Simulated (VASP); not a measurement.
# KNaCl2 (R-3m) in VASP: G0W0 quasiparticle levels with LDA

Aim: the G0W0 quasiparticle levels of KNaCl2 with LDA.

Program: VASP 6.6.1. These are calculated values, not measurements. Logs are shortened: lines on timing, memory, paths and dates and some standing lists are left out, and cuts for length are marked.

## (1) The cell of the first run

Symmetry: R-3m, No. 166, trigonal system. The conventional cell has a = 4.187 Å, b = 4.187 Å, c = 20.833 Å, α = 90.00°, β = 90.00°, γ = 120.00°. K (site symmetry -3m) has 6 Cl at 3.09 Å and 6 K at 4.19 Å and 6 Na at 4.23 Å within 4.3 Å. Na (site symmetry -3m) has 6 Cl at 2.87 Å within 3.8 Å. Within 4.0 Å of Cl (site symmetry 3m) lie 3 Na at 2.87 Å and 3 K at 3.09 Å and 3 Cl at 3.92 Å.

## (2) G0W0 quasiparticle levels, LDA

Contents of POSCAR:

```
KNaCl2
1.0
    2.0932851515      1.2085587457      6.9443786939
   -2.0932851515      1.2085587457      6.9443786939
    0.0000000000     -2.4171174914      6.9443786939
K Na Cl
1 1 2
Direct
    0.5000000000      0.5000000000      0.5000000000
    0.0000000000      0.0000000000      0.0000000000
    0.7407153941      0.7407153941      0.7407153941
    0.2592846059      0.2592846059      0.2592846059
```

Contents of INCAR.step1:

```
SYSTEM = KNaCl2
PREC = Accurate
ENCUT = 500
EDIFF = 1E-8
ISMEAR = 0
SIGMA = 0.01
LREAL = .FALSE.
LASPH = .TRUE.
NELM = 60
ALGO = Normal
LWAVE = .TRUE.
LCHARG = .FALSE.
```

Contents of INCAR.step2:

```
SYSTEM = KNaCl2
PREC = Accurate
ENCUT = 500
EDIFF = 1E-8
ISMEAR = 0
SIGMA = 0.01
LREAL = .FALSE.
LASPH = .TRUE.
NELM = 1
ALGO = Exact
LWAVE = .TRUE.
LCHARG = .FALSE.
NBANDS = 412
LOPTICS = .TRUE.
ISTART = 1
```

Contents of INCAR.step3:

```
SYSTEM = KNaCl2
PREC = Accurate
ENCUT = 500
EDIFF = 1E-8
ISMEAR = 0
SIGMA = 0.01
LREAL = .FALSE.
LASPH = .TRUE.
ALGO = EVGW0
LWAVE = .FALSE.
LCHARG = .FALSE.
NELMGW = 1
NBANDS = 412
ENCUTGW = 140.0
NOMEGA = 48
PRECFOCK = Fast
ISTART = 1
NBANDSGW = 24
```

Contents of KPOINTS:

```
regular mesh
0
G
  4 4 4
  0 0 0
```

Potentials or basis: VASP PAW LDA potentials, release 64 (K_sv_GW, Na_sv_GW, Cl_GW).

Command:

```
$ cat potpaw_LDA.64/K_sv_GW/POTCAR potpaw_LDA.64/Na_sv_GW/POTCAR potpaw_LDA.64/Cl_GW/POTCAR > POTCAR
$ cp INCAR.step1 INCAR
$ mpirun -np 1 vasp_std > vasp.out
$ cp INCAR.step2 INCAR
$ mpirun -np 1 vasp_std > vasp.out
$ cp INCAR.step3 INCAR
$ mpirun -np 1 vasp_std > vasp.out
```

OUTCAR:

```text
SYSTEM = KNaCl2
   PREC = Accurate
   ENCUT = 500
   EDIFF = 1E-8
   ISMEAR = 0
   LREAL = .FALSE.
   LASPH = .TRUE.
   NELMGW = 1
   ENCUTGW = 140.0
   PRECFOCK = Fast
   ISTART = 1

 ion  position               nearest neighbor table
   1  0.500  0.500  0.500-
   2  0.000  0.000  0.000-
   3  0.741  0.741  0.741-
   4  0.259  0.259  0.259-

  LATTYP: Found a trigonal (rhomboedric) cell.
 ALAT       =     7.3530165518
 COS(alpha) =     0.8379101971

  Lattice vectors:

 A1 = (   2.0932851515,   1.2085587457,   6.9443786939)
 A2 = (  -2.0932851515,   1.2085587457,   6.9443786939)
 A3 = (   0.0000000000,  -2.4171174914,   6.9443786939)

Analysis of symmetry for initial positions (statically):
=====================================================================
 Subroutine PRICEL returns:
 Original cell was already a primitive cell.

 Routine SETGRP: Setting up the symmetry group for a
 trigonal (rhombohedral) supercell.

 Subroutine GETGRP returns: Found 12 space group operations
 (whereof 12 operations were pure point group operations)
 out of a pool of 12 trial point group operations.

The static configuration has the point symmetry D_3d.

Analysis of symmetry for dynamics (positions and initial velocities):
=====================================================================
 Subroutine PRICEL returns:
 Original cell was already a primitive cell.

 Routine SETGRP: Setting up the symmetry group for a
 trigonal (rhombohedral) supercell.

 Subroutine GETGRP returns: Found 12 space group operations
 (whereof 12 operations were pure point group operations)
 out of a pool of 12 trial point group operations.

The dynamic configuration has the point symmetry D_3d.

 Subroutine INISYM returns: Found 12 space group operations
 (whereof 12 operations are pure point group operations),
 and found     1 'primitive' translations

----------------------------------------------------------------------------------------

                                     Primitive cell

  volume of cell :     105.4098

  direct lattice vectors                    reciprocal lattice vectors
     2.093285151  1.208558746  6.944378694     0.238859001  0.137905309  0.048000454
    -2.093285151  1.208558746  6.944378694    -0.238859001  0.137905309  0.048000454
     0.000000000 -2.417117491  6.944378694     0.000000000 -0.275810617  0.048000454

  length of vectors
     7.353016552  7.353016552  7.353016552     0.279956318  0.279956318  0.279956318

  position of ions in fractional coordinates (direct lattice)
     0.500000000  0.500000000  0.500000000
     0.000000000  0.000000000  0.000000000
     0.740715394  0.740715394  0.740715394
     0.259284606  0.259284606  0.259284606

  ion indices of the primitive-cell ions
   primitive index   ion index
                 1           1
                 2           2
                 3           3
                 4           4

----------------------------------------------------------------------------------------

 KPOINTS: regular mesh

Automatic generation of k-mesh.
 Grid dimensions read from file:
 generate k-points for:    4    4    4

 Generating k-lattice:

  Cartesian coordinates                     Fractional coordinates (reciprocal lattice)
     0.059714750  0.034476327  0.012000114     0.250000000  0.000000000  0.000000000
    -0.059714750  0.034476327  0.012000114     0.000000000  0.250000000  0.000000000
     0.000000000 -0.068952654  0.012000114     0.000000000  0.000000000  0.250000000

  Length of vectors
     0.069989080  0.069989080  0.069989080

  Shift w.r.t. Gamma in fractional coordinates (k-lattice)
     0.000000000  0.000000000  0.000000000

 Subroutine IBZKPT returns following result:
 ===========================================

 Found     13 irreducible k-points:

 Following reciprocal coordinates:
            Coordinates               Weight
  0.000000  0.000000  0.000000      1.000000
  0.250000 -0.000000  0.000000      6.000000
  0.500000 -0.000000  0.000000      3.000000
  0.250000  0.250000  0.000000      6.000000
  0.500000  0.250000  0.000000     12.000000
 -0.250000  0.250000  0.000000      6.000000
  0.500000  0.500000  0.000000      3.000000
  0.250000  0.250000  0.250000      2.000000
  0.500000  0.250000  0.250000      6.000000
 -0.250000  0.250000  0.250000      6.000000
  0.500000  0.500000  0.250000      6.000000
 -0.250000  0.500000  0.250000      6.000000
  0.500000  0.500000  0.500000      1.000000
   k-points           NKPTS =     13   k-points in BZ     NKDIM =     64   number of bands    NBANDS=    412
   number of dos      NEDOS =    301   number of ions     NIONS =      4
   total plane-waves  NPLWV = 157464
   dimension x,y,z NGX =    54 NGY =   54 NGZ =   54
   dimension x,y,z NGXF=   108 NGYF=  108 NGZF=  108
   ions per type =               1   1   2
   NGX,Y,Z   is equivalent  to a cutoff of  12.21, 12.21, 12.21 a.u.
   NGXF,Y,Z  is equivalent  to a cutoff of  24.42, 24.42, 24.42 a.u.
 SYSTEM =  KNaCl2
   PREC   = accura    normal or accurate (medium, high low for compatibility)
   ISTART =      1    job   : 0-new  1-cont  2-samecut
   ICHARG =      0    charge: 1-file 2-atom 10-const
   ISPIN  =      1    spin polarized calculation?
   LNONCOLLINEAR =      F non collinear calculations
   LSORBIT =      F    spin-orbit coupling
   LASPH  =      T    aspherical Exc in radial PAW
   ENCUT  =  500.0 eV  36.75 Ry    6.06 a.u.  13.41 13.41 13.41*2*pi/ulx,y,z
   NELM   =     60;   NELMIN=  2; NELMDL=  0     # of ELM steps
   EDIFF  = 0.1E-07   stopping-criterion for ELM
   LREAL  =      F    real-space projection
   EDIFFG = 0.1E-06   stopping-criterion for IOM
   NSW    =      0    number of steps for IOM
   IBRION =     -1    ionic relax: 0-MD 1-quasi-New 2-CG
   NFREE  =      0    steps in history (QN), initial steepest desc. (CG)
   ISIF   =      0    stress and relaxation
   ISYM   =      3    0-nonsym 1-usesym 2-fastsym
   POTIM  = 0.5000    time-step for ionic-motion
   TEBEG  =    0.0;   TEEND  =   0.0 temperature during run
   PSTRESS=    0.0 pullay stress
   NELECT =      32.0000    total number of electrons
   NUPDOWN=      -1.0000    fix difference up-down
   EMIN   =  10.00;   EMAX   =-10.00  energy-range for DOS
   EFERMI =   0.00;   METHOD = LEGACY
   ISMEAR =     0;   SIGMA  =   0.01  broadening in eV -4-tet -1-fermi 0-gaus
   EFERMI_NEDOS =   21; number of points for ismear=-14 and -15
   IALGO  =     38    algorithm
   IMIX   =      4    mixing-type and parameters
     AMIX     =   0.40;   BMIX     =  1.00
     AMIX_MAG =   1.60;   BMIX_MAG =  1.00
  volume/ion in A,a.u.               =      26.35       177.84
  Fermi-wavevector in a.u.,A,eV,Ry     =   1.100266  2.079202 16.471027  1.210586
  Thomas-Fermi vector in A             =   2.236675
   LORBIT       =      0    0 simple, 1 ext, 2 COOP (PROOUT), +10 PAW based schemes
   GGA     = CA    functional components
   LHFCALC =     T    Hartree Fock is set to
   PRECFOCK=fast      Normal, Fast or Accurate (Low or Medium for compatibility)
   ENCUT4O =  -1.0   cutoff for four orbital integrals eV
   NKREDX  =     1    reduce k-point grid by
   NKREDY  =     1    reduce k-point grid by
   NKREDZ  =     1    reduce k-point grid by
   AEXX    =    1.0000 exact exchange contribution
   HFSCREEN=    0.0000 screening length (either q_TF or 0.3 A-1)
   HFSCREENC=   0.0000 screening length for correlation (either q_TF or 0.3 A-1)
   ENCUTFOCK=  -1.0 apply spherical cutoff to Coloumb kernel
   IVDW    =     0    specifies the selected vdW correction
   LEPSILON=     F    determine dielectric tensor
   LRPA    =     F    only Hartree local field effects (RPA)
   LRPAFORCE           =     F    calculate RPA forces
   ENCUTGW             = 140.0    cutoff for response function in eV
   ENCUTGWSOFT         = 112.0    soft cutoff for Coulomb kernel in GW response function in eV
   ENCUTLF             =  -1.0    cutoff for local field effects
   NELMGW              =     1    number of iterations in solving QP/BSE equation
   NELMHF              =     1    number of iterations in the inner HF iteration
   NKREDLFX            =     1    NKREDLFY  =   1   NKREDLFZ  =   1
 non-spin polarized calculation
 Gauss-broadening in eV      SIGMA  =   0.01
  energy-cutoff  :      500.00
  volume of cell :      105.41
 maximum number of plane-waves:      2704
 NGX is ok and might be reduce to    54
  NGX = 28; NGY = 28; NGZ = 28
   NGX = 27   NGY = 27   NGZ = 27
 maximum number of plane-waves:       401

 QP shifts <psi_nk| G(iteration)W_0 |psi_nk>: iteration 1
 for sc-GW calculations column KS-energies equals QP-energies in previous step
 and V_xc(KS)=  KS-energies - (<T + V_ion + V_H > + <T+V_H+V_ion>^1  + <V_x>^1)

 k-point   1 :       0.0000    0.0000    0.0000
  band No.  KS-energies  QP-energies   sigma(KS)   V_xc(KS)     V^pw_x(r,r')   Z            occupation Imag(sigma)

      1     -49.0844     -58.7400     -40.9836     -28.4405     -48.8480       0.7698       2.0000       0.5049
      2     -27.7722     -29.9007     -21.4692     -18.2160     -30.6451       0.6543       2.0000       1.1768
      3     -21.6751     -27.3468     -35.3180     -28.1638     -41.1838       0.7928       2.0000       0.2583
      4     -21.6510     -27.4303     -35.3690     -28.2039     -41.2416       0.8066       2.0000       0.2518
      5     -21.6510     -27.4303     -35.3690     -28.2039     -41.2416       0.8066       2.0000       0.2518
      6     -13.1860     -14.7500     -17.1662     -14.9602     -24.1921       0.7090       2.0000       1.6113
[... 16 lines left out ...]
     23       8.9261      11.3089      -8.7026     -11.5571      -5.2714       0.8348       0.0000      -0.1933
     24       9.7541      11.4067      -8.0501     -10.0686      -4.4292       0.8187       0.0000      -0.2598

 k-point   2 :       0.2500   -0.0000    0.0000
  band No.  KS-energies  QP-energies   sigma(KS)   V_xc(KS)     V^pw_x(r,r')   Z            occupation Imag(sigma)

      1     -49.0842     -58.7764     -40.9838     -28.4409     -48.8482       0.7727       2.0000       0.5049
      2     -27.7641     -29.8974     -21.4797     -18.2281     -30.6560       0.6561       2.0000       1.1743
      3     -21.6732     -27.3483     -35.3289     -28.1725     -41.1928       0.7930       2.0000       0.2553
      4     -21.6576     -27.3586     -35.3404     -28.1778     -41.2139       0.7959       2.0000       0.2563
      5     -21.6522     -27.4447     -35.3650     -28.1994     -41.2372       0.8084       2.0000       0.2520
      6     -13.1557     -14.7728     -17.3678     -15.0980     -24.2407       0.7125       2.0000       1.5426
[... 16 lines left out ...]
     23       9.2039      11.6642      -8.8243     -11.7797      -5.3376       0.8325       0.0000      -0.2018
     24       9.3195      11.3797      -8.3651     -10.8519      -4.8719       0.8285       0.0000      -0.2225
[... 278 lines left out ...]
     23       9.4275      11.7695      -8.6389     -11.4569      -5.1226       0.8311       0.0000      -0.2127
     24       9.9095      12.1878      -8.9506     -11.7203      -5.3440       0.8226       0.0000      -0.2355

 k-point  13 :       0.5000    0.5000    0.5000
  band No.  KS-energies  QP-energies   sigma(KS)   V_xc(KS)     V^pw_x(r,r')   Z            occupation Imag(sigma)

      1     -49.0843     -58.7462     -40.9827     -28.4406     -48.8470       0.7704       2.0000       0.5049
      2     -27.7722     -29.9083     -21.4692     -18.2160     -30.6450       0.6566       2.0000       1.1767
      3     -21.6749     -27.3495     -35.3168     -28.1641     -41.1826       0.7934       2.0000       0.2583
      4     -21.6509     -27.4540     -35.3685     -28.2039     -41.2411       0.8100       2.0000       0.2518
      5     -21.6509     -27.4540     -35.3685     -28.2039     -41.2411       0.8100       2.0000       0.2518
      6     -13.3372     -15.0207     -17.3751     -15.0113     -24.1080       0.7122       2.0000       1.5167
[... 16 lines left out ...]
     23       8.6155      10.8798      -8.5191     -11.2238      -5.1539       0.8372       0.0000      -0.1902
     24       9.2648      10.6067      -6.5493      -8.1558      -3.1885       0.8353       0.0000      -0.2341
```

Wall time 3.7 h (1 thread of Intel Xeon 8259CL, shared host); peak memory 2.4 GiB.

Results:

```yaml
Quasiparticle_gap: 7.72 eV
Least_direct_quasiparticle_gap: 7.72 eV
Band_gap_of_the_starting_levels_on_the_mesh: 4.68 eV
Least_direct_gap_of_the_starting_levels_on_the_mesh: 4.68 eV
```

Caveat: the k points lie up to 0.44 Å⁻¹ apart; bands, screening cutoff and mesh are small and nothing is extrapolated, so the quasiparticle values aren't converged.
